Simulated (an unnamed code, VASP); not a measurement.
# NaF (Villiaumite): VASP beside the unnamed code

Wanted: the spread between two codes on one cell, functional and k mesh.

Method: plane waves, with VASP 6.6.1 beside it; single point at PBEsol, in the unnamed code.

## 1. The structure

The structure is cubic, space group Fm-3m (No. 225). The conventional cell has a = 4.634 Å, b = 4.634 Å, c = 4.634 Å, α = 90.00°, β = 90.00°, γ = 90.00°. Na has 6 F at 2.32 Å nearest. Nearest to F lie 6 Na at 2.32 Å. Farther neighbours and most contacts between anions are not listed.

## 2. VASP: single point, PBEsol

A single point gives forces, pressure and levels at one fixed geometry, so differences don't come from the geometry; what else differs is listed under the comparison.

Lines of VASP's logs that name or quote its potential files are left out.

File INCAR:

```
SYSTEM = NaF
PREC = Accurate
ENCUT = 520
EDIFF = 1E-05
NELM = 100
ISMEAR = 0
SIGMA = 0.05
LREAL = .FALSE.
ALGO = Normal
GGA = PS
NBANDS = 13
LORBIT = 11
LWAVE = .FALSE.
LCHARG = .FALSE.
KPAR = 4
```

File POSCAR:

```
NaF
1.0
    0.0000000000      2.3170000000      2.3170000000
    2.3170000000      0.0000000000      2.3170000000
    2.3170000000      2.3170000000      0.0000000000
Na F
1 1
Direct
    0.0000000000      0.0000000000      0.0000000000
    0.5000000000      0.5000000000      0.5000000000
```

File KPOINTS:

```
Automatic mesh
0
Gamma
8 8 8
0 0 0
```

The projector-augmented-wave data sets are Na_pv and F (PBE family, release 64).

Started as:

```bash
$ mpirun -np 4 vasp_std
```

Numbers of over 12 decimals in the logs are rounded to 6 here.

The log of the run:

```text
[banner, memory and clock lines left out]
running    4 mpi-ranks, on    1 nodes
 distrk:  each k-point on    1 cores,    4 groups
 distr:  one band on    1 cores,    1 groups

 POSCAR found type information on POSCAR NaF
 POSCAR found :  2 types and       2 ions
|                                                                             |
|               ----> ADVICE to this user running VASP <----                  |
|                                                                             |
|     You enforced a specific xc type in the INCAR file but a different       |
|     [... a line on the potential file left out ...]
|     I HOPE YOU KNOW WHAT YOU ARE DOING!                                     |
|                                                                             |

 LDA part: xc-table for (Slater+PW92), standard interpolation
 POSCAR, INCAR and KPOINTS ok, starting setup
 FFT: planning ... GRIDC
 FFT: planning ... GRID_SOFT
 FFT: planning ... GRID
 WAVECAR not read
 entering main loop
       N       E                     dE             d eps       ncg     rms          rms(c)
DAV:   1     0.110502464698E+03    0.11050E+03   -0.79613E+03   764   0.132E+03
DAV:   2    -0.364561240553E+01   -0.11415E+03   -0.10690E+03   824   0.352E+02
DAV:   3    -0.949017465967E+01   -0.58446E+01   -0.58317E+01   929   0.757E+01
DAV:   4    -0.953848655156E+01   -0.48312E-01   -0.48310E-01   824   0.730E+00
DAV:   5    -0.953899884969E+01   -0.51230E-03   -0.51230E-03   914   0.759E-01    0.491E+00
DAV:   6    -0.878437336780E+01    0.75463E+00   -0.27740E+00   884   0.156E+01    0.181E+00
DAV:   7    -0.876958732830E+01    0.14786E-01   -0.28077E-02   774   0.221E+00    0.102E+00
DAV:   8    -0.876837954458E+01    0.12078E-02   -0.25451E-02   784   0.370E+00    0.143E-01
DAV:   9    -0.876891349519E+01   -0.53395E-03   -0.42450E-03   894   0.660E-01    0.111E-01
DAV:  10    -0.876879796084E+01    0.11553E-03   -0.93229E-04   794   0.369E-01    0.143E-02
DAV:  11    -0.876880013432E+01   -0.21735E-05   -0.43682E-05   849   0.148E-01
   1 F= -.87688001E+01 E0= -.87688001E+01  d E =-.234029E-13
```

OUTCAR, selected parts (step 2):

```text
ion  position               nearest neighbor table
   1  0.000  0.000  0.000-   2 2.32   2 2.32   2 2.32   2 2.32   2 2.32   2 2.32
   2  0.500  0.500  0.500-   1 2.32   1 2.32   1 2.32   1 2.32   1 2.32   1 2.32

  LATTYP: Found a face centered cubic cell.
 ALAT       =     4.6340000000

 Subroutine GETGRP returns: Found 48 space group operations
 (whereof 48 operations were pure point group operations)

The static configuration has the point symmetry O_h .

 Found     29 irreducible k-points:

   k-points           NKPTS =     29   k-points in BZ     NKDIM =     29   number of bands    NBANDS=     13

   dimension x,y,z NGX =    24 NGY =   24 NGZ =   24
   dimension x,y,z NGXF=    48 NGYF=   48 NGZF=   48

   ENCUT  =  520.0 eV  38.22 Ry    6.18 a.u.   6.09  6.09  6.09*2*pi/ulx,y,z

   NELECT =      14.0000    total number of electrons

 k-points in reciprocal lattice and weights: Automatic mesh
   0.00000000  0.00000000  0.00000000       0.002
   0.12500000  0.00000000  0.00000000       0.016
   0.25000000  0.00000000  0.00000000       0.016
   0.37500000  0.00000000  0.00000000       0.016
   0.50000000  0.00000000  0.00000000       0.008
   0.12500000  0.12500000  0.00000000       0.012
   0.25000000  0.12500000  0.00000000       0.047
   0.37500000  0.12500000  0.00000000       0.047
   0.50000000  0.12500000  0.00000000       0.047
[...]
-0.37500000  0.50000000  0.12500000       0.023
  -0.25000000  0.50000000  0.25000000       0.012

 average (electrostatic) potential at core
       1 -46.6590       2 -77.3249

 E-fermi :  -1.9375

 k-point     1 :       0.0000    0.0000    0.0000
  band No.  band energies     occupation
    ...
      3     -20.9475      2.00000
      4     -20.9475      2.00000
      5      -2.1756      2.00000
      6      -2.1756      2.00000
      7      -2.1756      2.00000
      8       3.9844      0.00000
      9      16.6670      0.00000
     10      16.6670      0.00000
     11      16.6670      0.00000
     12      19.3487      0.00000
    ...

 k-point     2 :       0.1250    0.0000    0.0000
  band No.  band energies     occupation
    ...
      3     -20.9493      2.00000
      4     -20.7396      2.00000
      5      -2.4786      2.00000
      6      -2.2142      2.00000
      7      -2.2142      2.00000
      8       4.5351      0.00000
      9      14.8874      0.00000
     10      16.9057      0.00000
     11      16.9057      0.00000
     12      21.1580      0.00000
    ...

 k-point     3 :       0.2500    0.0000    0.0000
  band No.  band energies     occupation
    ...
      3     -20.9538      2.00000
      4     -20.4644      2.00000
      5      -3.0918      2.00000
      6      -2.3062      2.00000
      7      -2.3062      2.00000
      8       5.8558      0.00000
      9      12.7920      0.00000
     10      17.4313      0.00000
     11      17.4313      0.00000
     12      20.4897      0.00000
    ...

  Total       -0.0146911     -0.0146911     -0.0146911      0.0000000      0.0000000     -0.0000000
  in kB       -0.9461417     -0.9461417     -0.9461417      0.0000000      0.0000000     -0.0000000
  external PRESSURE =      -0.9461417 kB  Pullay stress =       0.0000000 kB

  energy-cutoff  :      520.00
  volume of cell :       24.88
      direct lattice vectors                 reciprocal lattice vectors
     0.000000000  2.317000000  2.317000000    -0.215796288  0.215796288  0.215796288
     2.317000000  0.000000000  2.317000000     0.215796288 -0.215796288  0.215796288
     2.317000000  2.317000000  0.000000000     0.215796288  0.215796288 -0.215796288

 POSITION                                       TOTAL-FORCE (eV/Angst)
 -----------------------------------------------------------------------------------
      0.00000      0.00000      0.00000         0.000000      0.000000      0.000000
      2.31700      2.31700      2.31700         0.000000      0.000000      0.000000
 -----------------------------------------------------------------------------------
    total drift:                                0.000000     -0.000000      0.000000

  FREE ENERGIE OF THE ION-ELECTRON SYSTEM (eV)
  ---------------------------------------------------
  free  energy   TOTEN  =        -8.7688001343 eV

  energy  without entropy=       -8.7688001343  energy(sigma->0) =       -8.76880013

 total charge
# of ion       s       p       d       tot
------------------------------------------
    1        0.051   5.996   0.000   6.047
    2        1.726   4.368   0.000   6.094
--------------------------------------------------
tot          1.777  10.365   0.000  12.141

[... 3 further parts left out ...]
```

The run ends at a pressure of -0.09 GPa.

## 3. The unnamed code: single point, PBEsol

The unnamed code runs on its default PAW (the set named soft_2) files.

The same cell, functional, mesh and smearing now go to the unnamed code, which takes its cutoff from its data sets.

File input.yaml:

```yaml
crystal:
  lattice:
    - [0.0, 2.317, 2.317]
    - [2.317, 0.0, 2.317]
    - [2.317, 2.317, 0.0]
  atoms:
    - { symbol: Na, position: [0.0, 0.0, 0.0] }
    - { symbol: F, position: [0.5, 0.5, 0.5] }
hamiltonian:
  xc: pbesol
  pseudopotentials: { kind: paw }
kpoints:
  mp_grid: { grid: [8, 8, 8] }
scf:
  occupations: { method: gaussian, width: 0.05 }
  n_extra_bands: 4
output:
  forces: true
  stress: true
  eigenvalues: true
```

Started as:

```bash
$ dft run input.yaml --threads 2 --pin off --max-ram 4608MiB --backend cpu --events-out ev --progress --plain --runs-dir out
```

The log of the run:

```text
scf.n_extra_bands = 4 over 8 filled bands (N_el = 16.0): the run solves 12 bands
Engine: dft, aarch64-unknown-linux-gnu
Pseudopotentials: kind: paw
Pseudopotential: Na, paw, valence charge 9, recommended cutoff 420 eV (normal), Na.paw
Pseudopotential: F, paw, valence charge 7, recommended cutoff 420 eV (normal), F.paw
Functional definition: PBEsol
  exchange = pbesol_x
  correlation = pbesol_c
Crystal: 2 atoms, lattice volume = 24.878 Å³
Basis set: ecut = 420 eV, 531 PW (Γ), exchange–correlation on 48×48×48 points (8 copies of the dense FFT grid, shifted against one another)
Bands: 12, of which v1, the nominal top of the filled ones, is band 8 counted from 1 (7 counted from 0)
Symmetry: 48 space group operations
Space group: Fm-3m (ITA 225), of the structure as read, at distance tolerance 2.9e-5 Å
k-points: 29 of 512
Non-local potential: Na, projectors of the file, l = 0: 3, l = 1: 2, l = 2: 1
Non-local potential: F, projectors of the file, l = 0: 2, l = 1: 2, l = 2: 1
PAW form: soft (Blöchl's): semilocal exchange-correlation on the pseudo side does not see the compensation charge
PAW frozen core: Na, regenerated for the run's functional, and the local potential with it (the file was generated under x = pbe(κ = 0.804, μ = 0.219515), c = pbe(β = 0.066725))
PAW frozen core: F, regenerated for the run's functional, and the local potential with it (the file was generated under x = pbe(κ = 0.804, μ = 0.219515), c = pbe(β = 0.066725))
PAW one-centre angular grid: Na, 110 points (default); XC on 64 Gauss nodes
PAW one-centre angular grid: F, 110 points (default); XC on 64 Gauss nodes
Initial density: superposition of atomic densities (neutral atoms: chi_scale 0, normalization atom), corrected by the library's trained network
Initial wavefunctions: pseudopotential atomic-orbital guess
Functional: x = pbesol(κ = 0.804, μ = 0.123457), c = pbesol(β = 0.046)
SCF iter   1: F=—  HF=-2278.929618 eV  |F-HF|=—  |Δ(HF+E_count)|=         —  Δρ=1.16e-2  dr2=2.02e-2  ethr=1.77e-3  ⟨swp⟩=5.2  Hψ=1921  notcnv=0
preconditioner: auto → none  [insulator: Δε(μ)=6.023 eV  Ē_g=26.088 eV  σ=0.050 eV  W_gap=1.00  n_scr=8 (ndim 8)  ℏωp=27.9 eV  f_vac=0.108  D(μ)=0.00/eV (n_scr^D=0)  ε∞_Penn≈2.1]
SCF iter   2: F=—  HF=-2278.923338 eV  |F-HF|=—  |Δ(HF+E_count)|=   6.28e-3  Δρ=5.01e-3  dr2=3.47e-3  ethr=1.26e-4  ⟨swp⟩=2.0  Hψ=791  notcnv=0
SCF iter   3: F=—  HF=-2278.922276 eV  |F-HF|=—  |Δ(HF+E_count)|=   1.06e-3  Δρ=4.69e-4  dr2=3.53e-5  ethr=2.17e-5  ⟨swp⟩=2.0  Hψ=517  notcnv=0
SCF iter   4: F=—  HF=-2278.922295 eV  |F-HF|=—  |Δ(HF+E_count)|=   1.90e-5  Δρ=1.08e-4  dr2=6.62e-7  ethr=2.21e-7  ⟨swp⟩=2.0  Hψ=580  notcnv=0
SCF iter   5: F=—  HF=-2278.922299 eV  |F-HF|=—  |Δ(HF+E_count)|=   3.03e-6  Δρ=4.81e-5  dr2=3.97e-7  ethr=4.14e-9  ⟨swp⟩=2.0  Hψ=549  notcnv=0
SCF iter   6: F=-2278.922298 eV  HF=-2278.922298 eV  |F-HF|=4.95e-9  |Δ(HF+E_count)|=   8.27e-8  Δρ=6.81e-6  dr2=7.78e-9  ethr=6.25e-10  ⟨swp⟩=3.0  Hψ=1212  notcnv=0
SCF 1 converged in 6 iterations: F = -2278.922298 eV  dr2 = 7.78e-9
  greatest PAW one-centre occupation: 0.999 electrons in one spin orbital (limit 2), on the Na atom at site 0 (counted from 0), in its partial waves of l = 0
SCF converged after 6 iterations
Free energy (F): -2278.922298 eV
Harris-Foulkes:  -2278.922298 eV  (|F-HF|=4.95e-9)
Internal energy: -2278.922298 eV  (E = F + TS)
E sigma→0 (E₀):  -2278.922298 eV
Fermi energy:    4.018025 eV
--- Per-component energies (eV) ---
  E_band       = -233.071038
  E_kinetic    = 328.438016
  E_local      = -1691.266628  (includes V_loc(G=0)·N_el)
  E_nonlocal   = 189.820051
  E_hartree    = 598.469929
  E_xc         = -118.083771
  E_vxc        = -152.440836  (∫ρ·V_xc dr)
  E_paw        = -447.014769  (= ΣΔE_a)
  E_vpaw       = -104.566560  (= ΣTr[D̂ρ^β])
  E_aug_tail   = 0.001980  (compensation charges beyond the density's cutoff)
  E_ewald      = -1139.384243
  E_core_change = 0.097136  (= ΣΔE_core)
  E_smearing   = -0.000000  (= −TS)
  E_closure    = -0.000000  (closes the sum)
  Σ components = -2278.922298   (vs F -2278.922298, Δ=0.00e0)
--- Forces (eV/Å), atoms counted from 1 ---
  atom   1  Na    -0.00000000     0.00000000     0.00000000
  atom   2  F      0.00000000    -0.00000000    -0.00000000
  max |Σ_I F_I| component: 2.90e-29 eV/Å
--- Stress (GPa, compression-positive) ---
       -0.154334      -0.000000      -0.000000
       -0.000000      -0.154334       0.000000
        0.000000       0.000000      -0.154334
  P = ⅓ Tr σ = -0.1543 GPa (-1.543 kbar)
--- Band table (eV; the first three rows and the last of 29) ---
  k-point 0: bands = [... 4 lower, -17.8446, 0.9269, 0.9269, 0.9269, 7.1087, 19.7596, 19.7596, 19.7596]
  k-point 1: bands = [... 4 lower, -17.6339, 0.6264, 0.8888, 0.8888, 7.6576, 17.9891, 19.9992, 19.9992]
  k-point 2: bands = [... 4 lower, -17.3596, 0.0170, 0.7975, 0.7975, 8.9755, 15.9001, 20.5314, 20.5314]
  k-point 28: bands = [... 4 lower, -17.3966, 0.0398, 0.0398, 0.3492, 13.9665, 13.9665, 16.0793, 17.7065]
```

Elapsed: 0.36 s, on 2 threads of Arm Neoverse V2, shared host; peak memory 0.2 GiB.

The run ends at a pressure of -0.15 GPa.

## 4. Differences

Known differences besides the PAW data sets themselves: the data sets hold 16 valence electrons in the unnamed code (default PAW (the set named soft_2) files) and 14 in VASP; the cutoff is 420 eV in the unnamed code and 520 eV in VASP; the unnamed code makes its cores anew for this functional, VASP keeps those of its PBE data sets; VASP leaves aspherical gradient terms in its spheres out (LASPH is not set), the unnamed code keeps them. Total energies have different zeros and are not compared.

Compared:

| quantity | unnamed code | VASP | difference |
| --- | --- | --- | --- |
| pressure (GPa) | -0.15 | -0.09 | -0.06 |
| gap on the k mesh (eV) | 6.182 | 6.160 | +0.022 |

The unnamed code's pressure holds a Pulay correction of 0.51 GPa; VASP's holds none.

## 5. Outcome

```yaml
difference_in_gap_on_the_k_mesh_single_point_pbesol: 0.022 eV
```

**Reading.** The difference in gap on the k mesh is 0.022 eV (single point, PBEsol), within the 0.08 eV picked in this series as the mark of a large difference. How closely two codes agree says nothing of how well the functional describes the real material.

[Lines on the potential files, build, host, timing and source positions are cut from VASP's logs without a mark.]

[Logs are printed without paths, hosts, clocks, repeated set-up lines and the standing remarks that a program may print on its own settings, such as how far it seeks lower states.]

[Hosts, paths, dates, database ids (printed as entryN), source tags and the programs' standing remarks are cut or masked in the printed files.]
